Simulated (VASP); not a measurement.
# ZrOs (Cmmm) in VASP: single point with PBEsol

Aim: the single point of ZrOs with PBEsol.

All numbers are computed with VASP 6.6.1; they aren't measurements. Logs are shortened: lines on timing, memory, paths and dates and some standing lists are left out, and cuts for length are marked.

## (1) The cell of the first run

Symmetry: Cmmm, No. 65, orthorhombic system. Conventional cell: a = 4.522 Å, b = 4.707 Å, c = 3.263 Å, α = 90.00°, β = 90.00°, γ = 90.00°. Within 3.7 Å of Zr (site symmetry mmm) lie 8 Os at 2.79 to 2.86 Å and 6 Zr at 3.26 Å. Within 3.7 Å of Os (site symmetry mmm) lie 8 Zr at 2.79 to 2.86 Å and 6 Os at 3.26 Å.

## (2) Single point, PBEsol (strain -0.0400 x Voigt [0, 0, 0, 0, 1, 0])

Input file INCAR:

```
PREC = Accurate ; ENCUT = 520
EDIFF = 1E-6 ; ISMEAR = 0
SIGMA = 0.15 ; LREAL = F
LASPH = T ; NELM = 100
ALGO = Fast ; ISIF = 2
LWAVE = F ; LCHARG = F
GGA = PS ; NBANDS = 17
```

Input file KPOINTS:

```
regular mesh
0
Gamma
  14 14 14
```

Input file POSCAR:

```
ZrOs
1.0
    3.2630000000      0.0000000000     -0.0652600000
    0.0000000000      3.2630000000      0.0000000000
   -0.0652600000      0.0000000000      3.2630000000
Zr Os
1 1
Direct
    0.5000000000      0.5000000000      0.5000000000
    0.0000000000      0.0000000000      0.0000000000
```

Potentials or basis: VASP PAW PBE potentials, release 64 (Zr_sv, Os).

Command:

```console
cat potpaw_PBE.64/Zr_sv/POTCAR potpaw_PBE.64/Os/POTCAR > POTCAR
mpirun -np 1 vasp_std > vasp.out
```

OUTCAR:

```text
PREC = Accurate
   ENCUT = 520
   EDIFF = 1E-6
   ISMEAR = 0
   LREAL = F
   LASPH = T
   NELM = 100
   ISIF = 2
   GGA = PS

 ion  position               nearest neighbor table
   1  0.500  0.500  0.500-   2 2.79   2 2.79   2 2.79   2 2.79   2 2.86   2 2.86   2 2.86   2 2.86

   2  0.000  0.000  0.000-   1 2.79   1 2.79   1 2.79   1 2.79   1 2.86   1 2.86   1 2.86   1 2.86

  LATTYP: Found a base centered orthorhombic cell.
 ALAT       =     4.5222872769
 B/A-ratio  =     1.0408163265
 C/A-ratio  =     0.7215375318

  Lattice vectors:

 A1 = (  -0.0652600000,   0.0000000000,   3.2630000000)
 A2 = (   3.2630000000,   0.0000000000,  -0.0652600000)
 A3 = (   0.0000000000,   3.2630000000,   0.0000000000)

Analysis of symmetry for initial positions (statically):
=====================================================================
 Subroutine PRICEL returns:
 Original cell was already a primitive cell.

 Routine SETGRP: Setting up the symmetry group for a
 base centered orthorhombic supercell.

 Subroutine GETGRP returns: Found  8 space group operations
 (whereof  8 operations were pure point group operations)
 out of a pool of  8 trial point group operations.

The static configuration has the point symmetry D_2h.

Analysis of symmetry for dynamics (positions and initial velocities):
=====================================================================
 Subroutine PRICEL returns:
 Original cell was already a primitive cell.

 Routine SETGRP: Setting up the symmetry group for a
 base centered orthorhombic supercell.

 Subroutine GETGRP returns: Found  8 space group operations
 (whereof  8 operations were pure point group operations)
 out of a pool of  8 trial point group operations.

The dynamic configuration has the point symmetry D_2h.

 Subroutine INISYM returns: Found  8 space group operations
 (whereof  8 operations are pure point group operations),
 and found     1 'primitive' translations

----------------------------------------------------------------------------------------

                                     Primitive cell

  volume of cell :      34.7278

  direct lattice vectors                    reciprocal lattice vectors
     3.263000000  0.000000000 -0.065260000     0.306589078  0.000000000  0.006131782
     0.000000000  3.263000000  0.000000000     0.000000000  0.306466442  0.000000000
    -0.065260000  0.000000000  3.263000000     0.006131782  0.000000000  0.306589078

  length of vectors
     3.263652535  3.263000000  3.263652535     0.306650389  0.306466442  0.306650389

  position of ions in fractional coordinates (direct lattice)
     0.500000000  0.500000000  0.500000000
     0.000000000  0.000000000  0.000000000

  ion indices of the primitive-cell ions
   primitive index   ion index
                 1           1
                 2           2

----------------------------------------------------------------------------------------

 KPOINTS: regular mesh

Automatic generation of k-mesh.
 Grid dimensions read from file:
 generate k-points for:   14   14   14

 Generating k-lattice:

  Cartesian coordinates                     Fractional coordinates (reciprocal lattice)
     0.021899220  0.000000000  0.000437984     0.071428571  0.000000000  0.000000000
     0.000000000  0.021890460  0.000000000     0.000000000  0.071428571  0.000000000
     0.000437984  0.000000000  0.021899220     0.000000000  0.000000000  0.071428571

  Length of vectors
     0.021903599  0.021890460  0.021903599

  Shift w.r.t. Gamma in fractional coordinates (k-lattice)
     0.000000000  0.000000000  0.000000000

 Subroutine IBZKPT returns following result:
 ===========================================

 Found    456 irreducible k-points:

 Following reciprocal coordinates:
            Coordinates               Weight
  0.000000  0.000000  0.000000      1.000000
  0.071429  0.000000  0.000000      4.000000
  0.142857  0.000000  0.000000      4.000000
  0.214286  0.000000  0.000000      4.000000
  0.285714  0.000000  0.000000      4.000000
  0.357143  0.000000  0.000000      4.000000
[... 16 lines left out ...]
  0.428571  0.142857  0.000000      8.000000
  0.500000  0.142857  0.000000      4.000000
 [... further k-points ...]
   k-points           NKPTS =    456   k-points in BZ     NKDIM =    456   number of bands    NBANDS=     17
   number of dos      NEDOS =    301   number of ions     NIONS =      2
   total plane-waves  NPLWV =  13824
   dimension x,y,z NGX =    24 NGY =   24 NGZ =   24
   dimension x,y,z NGXF=    48 NGYF=   48 NGZF=   48
   ions per type =               1   1
   NGX,Y,Z   is equivalent  to a cutoff of  12.23, 12.23, 12.23 a.u.
   NGXF,Y,Z  is equivalent  to a cutoff of  24.45, 24.46, 24.45 a.u.
 SYSTEM =  unknown system
   PREC   = accura    normal or accurate (medium, high low for compatibility)
   ISTART =      0    job   : 0-new  1-cont  2-samecut
   ICHARG =      2    charge: 1-file 2-atom 10-const
   ISPIN  =      1    spin polarized calculation?
   LNONCOLLINEAR =      F non collinear calculations
   LSORBIT =      F    spin-orbit coupling
   LASPH  =      T    aspherical Exc in radial PAW
   ENCUT  =  520.0 eV  38.22 Ry    6.18 a.u.   6.07  6.07  6.07*2*pi/ulx,y,z
   NELM   =    100;   NELMIN=  2; NELMDL= -5     # of ELM steps
   EDIFF  = 0.1E-05   stopping-criterion for ELM
   LREAL  =      F    real-space projection
   EDIFFG = 0.1E-04   stopping-criterion for IOM
   NSW    =      0    number of steps for IOM
   IBRION =     -1    ionic relax: 0-MD 1-quasi-New 2-CG
   NFREE  =      0    steps in history (QN), initial steepest desc. (CG)
   ISIF   =      2    stress and relaxation
   ISYM   =      2    0-nonsym 1-usesym 2-fastsym
   POTIM  = 0.5000    time-step for ionic-motion
   TEBEG  =    0.0;   TEEND  =   0.0 temperature during run
   PSTRESS=    0.0 pullay stress
   NELECT =      20.0000    total number of electrons
   NUPDOWN=      -1.0000    fix difference up-down
   EMIN   =  10.00;   EMAX   =-10.00  energy-range for DOS
   EFERMI =   0.00;   METHOD = LEGACY
   ISMEAR =     0;   SIGMA  =   0.15  broadening in eV -4-tet -1-fermi 0-gaus
   EFERMI_NEDOS =   21; number of points for ismear=-14 and -15
   IALGO  =     68    algorithm
   IMIX   =      4    mixing-type and parameters
     AMIX     =   0.40;   BMIX     =  1.00
     AMIX_MAG =   1.60;   BMIX_MAG =  1.00
  volume/ion in A,a.u.               =      17.36       117.18
  Fermi-wavevector in a.u.,A,eV,Ry     =   1.362048  2.573897 25.241176  1.855174
  Thomas-Fermi vector in A             =   2.488571
   LORBIT       =      0    0 simple, 1 ext, 2 COOP (PROOUT), +10 PAW based schemes
   GGA     = PS    functional components
   LHFCALC =     F    Hartree Fock is set to
   AEXX    =    0.0000 exact exchange contribution
   IVDW    =     0    specifies the selected vdW correction
   LEPSILON=     F    determine dielectric tensor
   LRPA    =     F    only Hartree local field effects (RPA)
 non-spin polarized calculation
 RMM-DIIS sequential band-by-band and
 Gauss-broadening in eV      SIGMA  =   0.15
  energy-cutoff  :      520.00
  volume of cell :       34.73
 maximum number of plane-waves:       957
   NGX = 13   NGY = 13   NGZ = 13

 number of electron      20.0000000 magnetization

 Free energy of the ion-electron system (eV)
  ---------------------------------------------------
  ext. energy  EPLUGINS =         0.00000000
  ---------------------------------------------------
  free energy    TOTEN  =       -22.40219273 eV

  energy without entropy =      -22.39860458  energy(sigma->0) =      -22.40039866

 E-fermi :   9.6606     XC(G=0): -12.7647

 val. band max:        9.6592334279   @ k =   0.1429   0.5000   0.0000
 cond. band min:       9.6614091797   @ k =   0.3571   0.0714   0.0714
 fundamental gap:      0.0021757518
 Fermi energy:         9.6605661392

 k-point     1 :       0.0000    0.0000    0.0000
  band No.  band energies     occupation
      1     -38.9538      2.00000
      2     -16.8564      2.00000
      3     -16.8425      2.00000
      4     -16.8280      2.00000
      5       1.6941      2.00000
      6       4.4809      2.00000
[... 9 lines left out ...]
     16      17.5713      0.00000
     17      17.7883      0.00000

 k-point     2 :       0.0714    0.0000    0.0000
  band No.  band energies     occupation
      1     -38.9515      2.00000
      2     -16.8754      2.00000
      3     -16.8415      2.00000
      4     -16.8355      2.00000
      5       1.8068      2.00000
      6       4.5365      2.00000
[... 9 lines left out ...]
     16      17.4090      0.00000
     17      18.3813      0.00000

 k-point     3 :       0.1429    0.0000    0.0000
  band No.  band energies     occupation
      1     -38.9450      2.00000
      2     -16.9472      2.00000
      3     -16.8389      2.00000
      4     -16.8370      2.00000
      5       2.1361      2.00000
      6       4.6929      2.00000
[... 9 lines left out ...]
     16      16.5776      0.00000
     17      19.6099      0.00000

 k-point     4 :       0.2143    0.0000    0.0000
  band No.  band energies     occupation
      1     -38.9356      2.00000
      2     -17.0540      2.00000
      3     -16.8352      2.00000
      4     -16.8342      2.00000
      5       2.6555      2.00000
      6       4.9451      2.00000
[... 9 lines left out ...]
     16      15.6333      0.00000
     17      21.1105      0.00000
[... 343 lines left out ...]
      1     -38.9089      2.00000
      2     -17.2557      2.00000
      3     -16.9134      2.00000
      4     -16.8174      2.00000
      5       4.1745      2.00000
      6       5.6716      2.00000
[... 9 lines left out ...]
     16      15.3757      0.00000
     17      21.9800      0.00000

 k-point    23 :       0.4286    0.1429    0.0000
  band No.  band energies     occupation
      1     -38.9026      2.00000
      2     -17.3233      2.00000
      3     -16.9085      2.00000
      4     -16.8139      2.00000
      5       4.6962      2.00000
      6       5.8476      2.00000
[... 9 lines left out ...]
     16      15.3266      0.00000
     17      22.6070      0.00000

 k-point    24 :       0.5000    0.1429    0.0000
  band No.  band energies     occupation
      1     -38.9004      2.00000
      2     -17.3473      2.00000
      3     -16.9067      2.00000
      4     -16.8127      2.00000
      5       4.9294      2.00000
      6       5.8801      2.00000
[... 9 lines left out ...]
     16      15.3813      0.00000
     17      22.5359      0.00000

 [... further k-points ...]
[... 5 lines left out ...]
  --------------------------------------------------------------------------------------
  -------------------------------------------------------------------------------------
  Total       -0.6292070     -0.5963775     -0.6292070      0.0000000      0.0000000      0.8001571
  in kB      -29.0286387    -27.5140410    -29.0286387      0.0000000      0.0000000     36.9154693
  external PRESSURE =     -28.5237728 kB  Pullay stress =       0.0000000 kB

 VOLUME and BASIS-vectors are now :
 -----------------------------------------------------------------------------
  energy-cutoff  :      520.00
  volume of cell :       34.73
      direct lattice vectors                 reciprocal lattice vectors
     3.263000000  0.000000000 -0.065260000     0.306589078  0.000000000  0.006131782
     0.000000000  3.263000000  0.000000000     0.000000000  0.306466442  0.000000000
    -0.065260000  0.000000000  3.263000000     0.006131782  0.000000000  0.306589078

 POSITION                                       TOTAL-FORCE (eV/Angst)
 -----------------------------------------------------------------------------------
      1.59887      1.63150      1.59887         0.000000      0.000000      0.000000
      0.00000      0.00000      0.00000        -0.000000      0.000000      0.000000
 -----------------------------------------------------------------------------------
    total drift:                                0.000000     -0.000000     -0.000000

  FREE ENERGIE OF THE ION-ELECTRON SYSTEM (eV)
  ---------------------------------------------------
  free  energy   TOTEN  =       -22.4021927329 eV

  energy  without entropy=      -22.3986045817  energy(sigma->0) =      -22.40039866
```

Wall time 7 min (1 thread of Oxide Virtual Turin-like, shared host); peak memory 0.34 GiB.

What came out:

| Property | Result |
| --- | --- |
| Free energy | -22.4022 eV |
| Pressure | -2.9 GPa |
| Band gap on the k mesh | zero (bands 10 and 11 overlap by 1.35 eV) |

Caveat: the cell differs from its parent crystal (strain -0.0400 x Voigt [0, 0, 0, 0, 1, 0]); the PAW data sets were made with another functional, which shifts forces and pressure a little; spin-orbit coupling is left out, which moves the levels of the heavy elements.
